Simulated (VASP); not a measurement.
**A vacancy on the Sb site in Ge2Sb2Te5**

Wanted: what a vacancy on the Sb site costs in Ge2Sb2Te5 and how the lattice relaxes round it. The start is a computed cell from the Materials Project.

Program: VASP 6.6.1. Level of theory: PBE; plane waves and PAW (Te, Sb, Ge), in the first sound run; inputs show where later runs differ. Results are calculated unless marked as measured.

### 1. The host crystal

It takes space group P-3m1 (No. 164, trigonal). The conventional cell has a = 4.294 Å, b = 4.294 Å, c = 17.101 Å, α = 90.00°, β = 90.00°, γ = 120.00°. Te has 3 Sb at 3.01 Å nearest. Nearest to Te lie 3 Ge at 3.00 Å and 3 Sb at 3.20 Å. Te has 6 Ge at 3.04 Å nearest. Nearest to Sb lie 6 Te at 3.01 to 3.20 Å. Ge has 6 Te at 3.00 to 3.04 Å nearest. Farther neighbours and most contacts between anions are not listed.

Coordinates:

```
Te Sb Ge
1.0
     4.29406    0.00000    0.00000
    -2.14703    3.71877    0.00000
     0.00000    0.00000   17.10135
Te Sb Ge
5 2 2
Direct
  0.66667 0.33333 0.41989
  0.33333 0.66667 0.58011
  0.33333 0.66667 0.20154
  0.66667 0.33333 0.79846
  0.00000 0.00000 0.00000
  0.00000 0.00000 0.32007
  0.00000 0.00000 0.67993
  0.66667 0.33333 0.10290
  0.33333 0.66667 0.89711
```

### 2. The host at zero pressure

The later steps need the crystal at this functional's own lattice; a raised cutoff keeps the stress reliable while the cell changes.

The input, INCAR:

```
SYSTEM = Ge2Sb2Te5
PREC = Normal
ENCUT = 350
EDIFF = 1E-05
NELM = 120
ISMEAR = 0
SIGMA = 0.05
LREAL = Auto
ALGO = Fast
GGA = PE
NBANDS = 33
LORBIT = 11
LWAVE = .FALSE.
LCHARG = .FALSE.
KPAR = 2
NCORE = 2
LASPH = .TRUE.
IBRION = 2
NSW = 40
ISIF = 3
EDIFFG = -0.03
POTIM = 0.4
```

The input, POSCAR:

```
Ge2Sb2Te5
1.0
    4.2940644248      0.0000000000      0.0000000000
   -2.1470322124      3.7187688774      0.0000000000
    0.0000000000      0.0000000000     17.1013460000
Te Sb Ge
5 2 2
Direct
    0.6666666667      0.3333333333      0.4198920000
    0.3333333333      0.6666666667      0.5801080000
    0.3333333333      0.6666666667      0.2015420000
    0.6666666667      0.3333333333      0.7984580000
    0.0000000000      0.0000000000      0.0000000000
    0.0000000000      0.0000000000      0.3200680000
    0.0000000000      0.0000000000      0.6799320000
    0.6666666667      0.3333333333      0.1028950000
    0.3333333333      0.6666666667      0.8971050000
```

The input, KPOINTS:

```
Automatic mesh
0
Gamma
4 4 1
0 0 0
```

Potentials, in the order of the species: Te, Sb and Ge (PBE family, release 64).

On the command line:

```sh
mpirun -np 4 vasp_std
```

The log of the run:

```text
[banner, memory and clock lines left out]
running    4 mpi-ranks, on    1 nodes
 distrk:  each k-point on    2 cores,    2 groups
 distr:  one band on    2 cores,    1 groups

 POSCAR found type information on POSCAR TeSbGe
 POSCAR found :  3 types and       9 ions
 LDA part: xc-table for (Slater+PW92), standard interpolation
 POSCAR, INCAR and KPOINTS ok, starting setup
 FFT: planning ... GRIDC
 FFT: planning ... GRID_SOFT
 FFT: planning ... GRID
 WAVECAR not read
 entering main loop
       N       E                     dE             d eps       ncg     rms          rms(c)
DAV:   1     0.173138132738E+03    0.17314E+03   -0.13388E+04   264   0.842E+02
DAV:   2    -0.176933878576E+02   -0.19083E+03   -0.17853E+03   319   0.152E+02
DAV:   3    -0.338054233097E+02   -0.16112E+02   -0.15621E+02   325   0.457E+01
DAV:   4    -0.342681819494E+02   -0.46276E+00   -0.45865E+00   344   0.857E+00
DAV:   5    -0.342800966819E+02   -0.11915E-01   -0.11898E-01   335   0.131E+00    0.110E+01
RMM:   6    -0.340857988240E+02    0.19430E+00   -0.40361E-01   264   0.165E+00    0.675E+00
RMM:   7    -0.342628254150E+02   -0.17703E+00   -0.34155E-01   264   0.154E+00    0.260E+00
RMM:   8    -0.340794788592E+02    0.18335E+00   -0.12669E-01   265   0.965E-01    0.422E-01
RMM:   9    -0.340738721162E+02    0.56067E-02   -0.13948E-02   267   0.437E-01    0.217E-01
RMM:  10    -0.340741185450E+02   -0.24643E-03   -0.36601E-03   275   0.211E-01    0.718E-02
RMM:  11    -0.340741357302E+02   -0.17185E-04   -0.57739E-04   279   0.933E-02    0.440E-02
RMM:  12    -0.340741542824E+02   -0.18552E-04   -0.16837E-04   277   0.477E-02    0.198E-02
RMM:  13    -0.340741500340E+02    0.42483E-05   -0.35266E-05   204   0.220E-02
   1 F= -.34074150E+02 E0= -.34074148E+02  d E =-.340742E+02
 curvature:   0.00 expect dE= 0.000E+00 dE for cont linesearch  0.000E+00
 trial: gam= 0.00000 g(F)=  0.244E-02 g(S)=  0.195E-02 ort = 0.000E+00 (trialstep = 0.100E+01)
 search vector abs. value=  0.439E-02
 bond charge predicted
       N       E                     dE             d eps       ncg     rms          rms(c)
DAV:   1    -0.340783391891E+02   -0.41849E-02   -0.73540E-02   336   0.972E-01    0.166E-01
RMM:   2    -0.340780667205E+02    0.27247E-03   -0.33175E-03   264   0.216E-01    0.692E-02
RMM:   3    -0.340779572886E+02    0.10943E-03   -0.56721E-04   267   0.935E-02    0.327E-02
RMM:   4    -0.340779304205E+02    0.26868E-04   -0.13565E-04   268   0.456E-02    0.184E-02
RMM:   5    -0.340779294112E+02    0.10094E-05   -0.27207E-05   187   0.212E-02
   2 F= -.34077929E+02 E0= -.34077929E+02  d E =-.377938E-02
[... from here on, the cycles between the ionic steps are left out ...]
   3 F= -.34080738E+02 E0= -.34080737E+02  d E =-.658768E-02
   4 F= -.34076532E+02 E0= -.34076532E+02  d E =-.238173E-02
   5 F= -.34080970E+02 E0= -.34080970E+02  d E =-.681971E-02
   6 F= -.34082264E+02 E0= -.34082264E+02  d E =-.129398E-02
   7 F= -.34082706E+02 E0= -.34082706E+02  d E =-.173608E-02
   8 F= -.34083629E+02 E0= -.34083629E+02  d E =-.923310E-03
   9 F= -.34085897E+02 E0= -.34085897E+02  d E =-.319088E-02
  10 F= -.34090024E+02 E0= -.34090024E+02  d E =-.731841E-02
  11 F= -.34090982E+02 E0= -.34090982E+02  d E =-.827572E-02
  12 F= -.34091579E+02 E0= -.34091579E+02  d E =-.597838E-03
  13 F= -.34092929E+02 E0= -.34092929E+02  d E =-.194714E-02
  14 F= -.34094026E+02 E0= -.34094026E+02  d E =-.304436E-02
  15 F= -.34092205E+02 E0= -.34092205E+02  d E =-.122332E-02
  16 F= -.34093855E+02 E0= -.34093855E+02  d E =-.287371E-02
  17 F= -.34097380E+02 E0= -.34097380E+02  d E =-.352517E-02
  18 F= -.34104336E+02 E0= -.34104336E+02  d E =-.104806E-01
  19 F= -.34106442E+02 E0= -.34106442E+02  d E =-.125864E-01
  20 F= -.34107480E+02 E0= -.34107480E+02  d E =-.136245E-01
  21 F= -.34110011E+02 E0= -.34110011E+02  d E =-.253105E-02
  22 F= -.34111167E+02 E0= -.34111167E+02  d E =-.368712E-02
  23 F= -.34109819E+02 E0= -.34109819E+02  d E =-.233972E-02
  24 F= -.34111311E+02 E0= -.34111311E+02  d E =-.383123E-02
  25 F= -.34112805E+02 E0= -.34112805E+02  d E =-.149446E-02
  26 F= -.34113082E+02 E0= -.34113082E+02  d E =-.177058E-02
  27 F= -.34113159E+02 E0= -.34113159E+02  d E =-.184821E-02
  28 F= -.34113229E+02 E0= -.34113229E+02  d E =-.191856E-02
  29 F= -.34113847E+02 E0= -.34113847E+02  d E =-.617207E-03
 trial-energy change:   -0.000617  1 .order   -0.000599   -0.000704   -0.000495
 step:   4.3005(harm=  4.3005)  dis= 0.00933  next Energy=   -34.114414 (dE=-0.118E-02)
 bond charge predicted
       N       E                     dE             d eps       ncg     rms          rms(c)
DAV:   1    -0.341144737926E+02   -0.62445E-03   -0.69785E-02   264   0.979E-01    0.219E-01
RMM:   2    -0.341142511332E+02    0.22266E-03   -0.36405E-03   264   0.228E-01    0.846E-02
RMM:   3    -0.341141697567E+02    0.81377E-04   -0.55060E-04   270   0.945E-02    0.600E-02
RMM:   4    -0.341141485047E+02    0.21252E-04   -0.13236E-04   269   0.437E-02    0.319E-02
RMM:   5    -0.341141278700E+02    0.20635E-04   -0.37978E-05   204   0.241E-02    0.155E-02
RMM:   6    -0.341141279290E+02   -0.59004E-07   -0.10198E-05   167   0.129E-02
  30 F= -.34114128E+02 E0= -.34114128E+02  d E =-.898431E-03
 curvature:  -2.34 expect dE=-0.107E-02 dE for cont linesearch -0.711E-04
 trial: gam= 0.00000 g(F)=  0.217E-04 g(S)=  0.436E-03 ort =-0.135E-03 (trialstep = 0.188E+01)
 search vector abs. value=  0.458E-03
 reached required accuracy - stopping structural energy minimisation
```

Wall time 56 s (4 MPI ranks of Intel Xeon 6975P-C (Granite Rapids), shared host); peak memory 0.64 GiB; 3.7 min of CPU time.

The logs omit lines about the potential files and the build; timing stands in the text.

From OUTCAR (step 2):

```text
ion  position               nearest neighbor table
   1  0.667  0.333  0.420-   6 3.01   6 3.01   6 3.01
   2  0.333  0.667  0.580-   7 3.01   7 3.01   7 3.01
   3  0.333  0.667  0.202-   8 3.00   8 3.00   8 3.00   6 3.20   6 3.20   6 3.20
   4  0.667  0.333  0.798-   9 3.00   9 3.00   9 3.00   7 3.20   7 3.20   7 3.20
   5  0.000  0.000  0.000-   8 3.04   9 3.04   8 3.04   9 3.04   8 3.04   9 3.04
   6  0.000  0.000  0.320-   1 3.01   1 3.01   1 3.01   3 3.20   3 3.20   3 3.20
   7  0.000  0.000  0.680-   2 3.01   2 3.01   2 3.01   4 3.20   4 3.20   4 3.20
   8  0.667  0.333  0.103-   3 3.00   3 3.00   3 3.00   5 3.04   5 3.04   5 3.04
   9  0.333  0.667  0.897-   4 3.00   4 3.00   4 3.00   5 3.04   5 3.04   5 3.04

  LATTYP: Found a hexagonal cell.
 ALAT       =     4.2940644248
 C/A-ratio  =     3.9825545936

 Subroutine GETGRP returns: Found 12 space group operations
 (whereof 12 operations were pure point group operations)

The static configuration has the point symmetry D_3d.

 Found      4 irreducible k-points:

   k-points           NKPTS =      4   k-points in BZ     NKDIM =      4   number of bands    NBANDS=     33

   dimension x,y,z NGX =    20 NGY =   20 NGZ =   80
   dimension x,y,z NGXF=    40 NGYF=   40 NGZF=  160

   ENCUT  =  350.0 eV  25.72 Ry    5.07 a.u.   6.55  6.55 26.09*2*pi/ulx,y,z

   NELECT =      48.0000    total number of electrons

 k-points in reciprocal lattice and weights: Automatic mesh
   0.00000000  0.00000000  0.00000000       0.062
   0.25000000 -0.00000000  0.00000000       0.375
   0.50000000 -0.00000000  0.00000000       0.188
   0.25000000  0.25000000  0.00000000       0.375

 average (electrostatic) potential at core
       1 -89.0327       2 -89.0327       3 -88.8418       4 -88.8418       5 -88.7234
       6 -87.8837       7 -87.8837       8 -31.4492       9 -31.4492

 E-fermi :   5.7736

 k-point     1 :       0.0000    0.0000    0.0000
  band No.  band energies     occupation
    ...
     20       4.4521      2.00000
     21       4.4521      2.00000
     22       4.6196      2.00000
     23       4.9193      2.00000
     24       5.5115      2.00000
     25       6.0743      0.00000
     26       6.1116      0.00000
     27       6.1116      0.00000
     28       6.6157      0.00000
     29       6.6157      0.00000
    ...

 k-point     2 :       0.2500   -0.0000    0.0000
  band No.  band energies     occupation
    ...
     20       3.9418      2.00000
     21       4.1375      2.00000
     22       4.5897      2.00000
     23       5.0328      2.00000
     24       5.2656      2.00000
     25       6.5160      0.00000
     26       6.5798      0.00000
     27       6.7908      0.00000
     28       7.2634      0.00000
     29       7.2916      0.00000
    ...

 k-point     3 :       0.5000   -0.0000    0.0000
  band No.  band energies     occupation
    ...
     20       3.6131      2.00000
     21       4.1685      2.00000
     22       4.3034      2.00000
     23       4.3173      2.00000
     24       4.8953      2.00000
     25       6.3665      0.00000
     26       6.5860      0.00000
     27       6.7505      0.00000
     28       7.0410      0.00000
     29       7.2393      0.00000
    ...

  Total        0.2153222      0.2153222      0.0944926      0.0000000      0.0000000     -0.0000000
  in kB        1.2339222      1.2339222      0.5414979      0.0000000      0.0000000     -0.0000000
  external PRESSURE =       1.0031141 kB  Pullay stress =       0.0000000 kB

  energy-cutoff  :      350.00
  volume of cell :      279.58
      direct lattice vectors                 reciprocal lattice vectors
     4.296738491  0.000000000 -0.000000000     0.232734667  0.134369422 -0.000000000
    -2.148369245  3.721084686 -0.000000000    -0.000000000  0.268738845 -0.000000000
     0.000000000  0.000000000 17.486506035     0.000000000  0.000000000  0.057186953

 POSITION                                       TOTAL-FORCE (eV/Angst)
 -----------------------------------------------------------------------------------
      2.14837      1.24036      7.12793        -0.000000     -0.000000     -0.001707
     -0.00000      2.48072     10.35858         0.000000      0.000000      0.001707
     -0.00000      2.48072      3.40378        -0.000000     -0.000000     -0.010208
      2.14837      1.24036     14.08273         0.000000      0.000000      0.010208
      0.00000      0.00000      0.00000        -0.000000     -0.000000      0.000000
      0.00000      0.00000      5.44822        -0.000000     -0.000000     -0.010069
      0.00000      0.00000     12.03829         0.000000      0.000000      0.010069
      2.14837      1.24036      1.74410         0.000000      0.000000      0.008549
     -0.00000      2.48072     15.74240        -0.000000     -0.000000     -0.008549
 -----------------------------------------------------------------------------------
    total drift:                                0.000000     -0.000000      0.000000

  FREE ENERGIE OF THE ION-ELECTRON SYSTEM (eV)
  ---------------------------------------------------
  free  energy   TOTEN  =       -34.1141279290 eV

  energy  without entropy=      -34.1141279290  energy(sigma->0) =      -34.11412793

 reached required accuracy - stopping structural energy minimisation

 total charge
# of ion       s       p       d       tot
------------------------------------------
    1        1.406   1.900   0.026   3.332
    2        1.406   1.900   0.026   3.332
    3        1.387   1.935   0.032   3.354
    4        1.387   1.935   0.032   3.354
    5        1.383   1.938   0.030   3.351
    6        1.293   0.961   0.049   2.303
    7        1.293   0.961   0.049   2.303
    8        1.330   0.743   0.049   2.121
    9        1.330   0.743   0.049   2.121
--------------------------------------------------
tot         12.215  13.016   0.340  25.570

[... 1 further part left out ...]
```

The gap is read on the k-mesh alone, so it is an upper bound where the band edges lie off the mesh. The data set Ge keeps the semicore shell frozen, which is cheaper and a little less accurate. The run keeps the 12 symmetry operations of its start, so it cannot find a distortion of lower symmetry.

The steps of the relaxation (22 of 30):

```tsv
step	energy less that of the first step (eV)	largest force (eV/Å)	pressure (GPa)	volume (Å³)
1	0.0000	0.1685	0.09	273.09
2	-0.0038	0.1559	0.01	273.63
4	-0.0024	0.1535	-0.16	276.00
5	-0.0068	0.0695	-0.10	274.77
7	-0.0086	0.1064	0.15	273.78
8	-0.0095	0.0855	0.16	273.89
9	-0.0117	0.0418	0.13	274.24
11	-0.0168	0.1898	-0.23	276.33
12	-0.0174	0.1811	-0.19	276.32
13	-0.0188	0.1785	-0.18	276.30
15	-0.0181	0.2272	0.14	276.13
16	-0.0197	0.2364	0.07	276.20
18	-0.0302	0.0951	0.16	276.83
19	-0.0323	0.1565	0.43	277.77
20	-0.0333	0.1154	0.22	277.23
22	-0.0370	0.0736	-0.04	279.56
23	-0.0357	0.0915	-0.41	281.82
24	-0.0372	0.0885	-0.15	280.09
26	-0.0389	0.0454	-0.08	280.28
27	-0.0390	0.0515	-0.05	280.31
29	-0.0397	0.0410	-0.04	280.13
30	-0.0400	0.0102	0.10	279.58
```

```tsv
conventional cell, symmetrised	before	after	change
a (Å)	4.294	4.297	+0.1 %
b (Å)	4.294	4.297	+0.1 %
c (Å)	17.101	17.487	+2.3 %
volume (Å³/atom)	30.34	31.06	+2.4 %
```

The atoms that moved most (Å, as changes of fractional coordinates times the final cell):

```tsv
atom	dx	dy	dz	length
Te1	0.000	0.000	-0.215	0.215
Te2	0.000	0.000	0.215	0.215
Sb7	0.000	0.000	0.149	0.149
Sb6	0.000	0.000	-0.149	0.149
Te4	0.000	0.000	0.120	0.120
Te3	0.000	0.000	-0.120	0.120
Ge8	0.000	0.000	-0.055	0.055
Ge9	0.000	0.000	0.055	0.055
```

Final coordinates:

```xyz
9
Lattice="4.2967 0.0000 0.0000 -2.1484 3.7211 0.0000 0.0000 0.0000 17.4865" Properties=species:S:1:pos:R:3 pbc="T T T"
Te    2.1484    1.2404    7.1279
Te    0.0000    2.4807   10.3586
Te    0.0000    2.4807    3.4038
Te    2.1484    1.2404   14.0827
Te    0.0000    0.0000    0.0000
Sb    0.0000    0.0000    5.4482
Sb    0.0000    0.0000   12.0383
Ge    2.1484    1.2404    1.7441
Ge    0.0000    2.4807   15.7424
```

A gap read on the k-mesh alone can miss the band edges.

Numbers from this step:

```
electronic cycles                               : 169
electrons                                       : 48
free energy (TOTEN)                             : -34.11 eV
Fermi energy                                    : 5.774 eV
labelled metallic, from the levels on this mesh : no
gap on the k-mesh                               : 0.5628 eV
least direct gap on the k-mesh                  : 0.5628 eV
```

The run ended after 30 ionic steps, 0.040 eV below its first step, once forces and stress met EDIFFG = -0.03.

(Continued in part 2 of 9.)

[Lines on the potential files, build, host, timing and source positions are cut from VASP's logs without a mark.]

[Logs are printed without paths, hosts, clocks, repeated set-up lines and the standing remarks that a program may print on its own settings, such as how far it seeks lower states.]

[Hosts, paths, dates, database ids (printed as entryN), source tags and the programs' standing remarks are cut or masked in the printed files.]

[In band tables of VASP the shares of atoms and orbitals are scaled to a sum of 1 inside the atoms' spheres.]

[Runs that stopped without an error message from VASP are left out.]
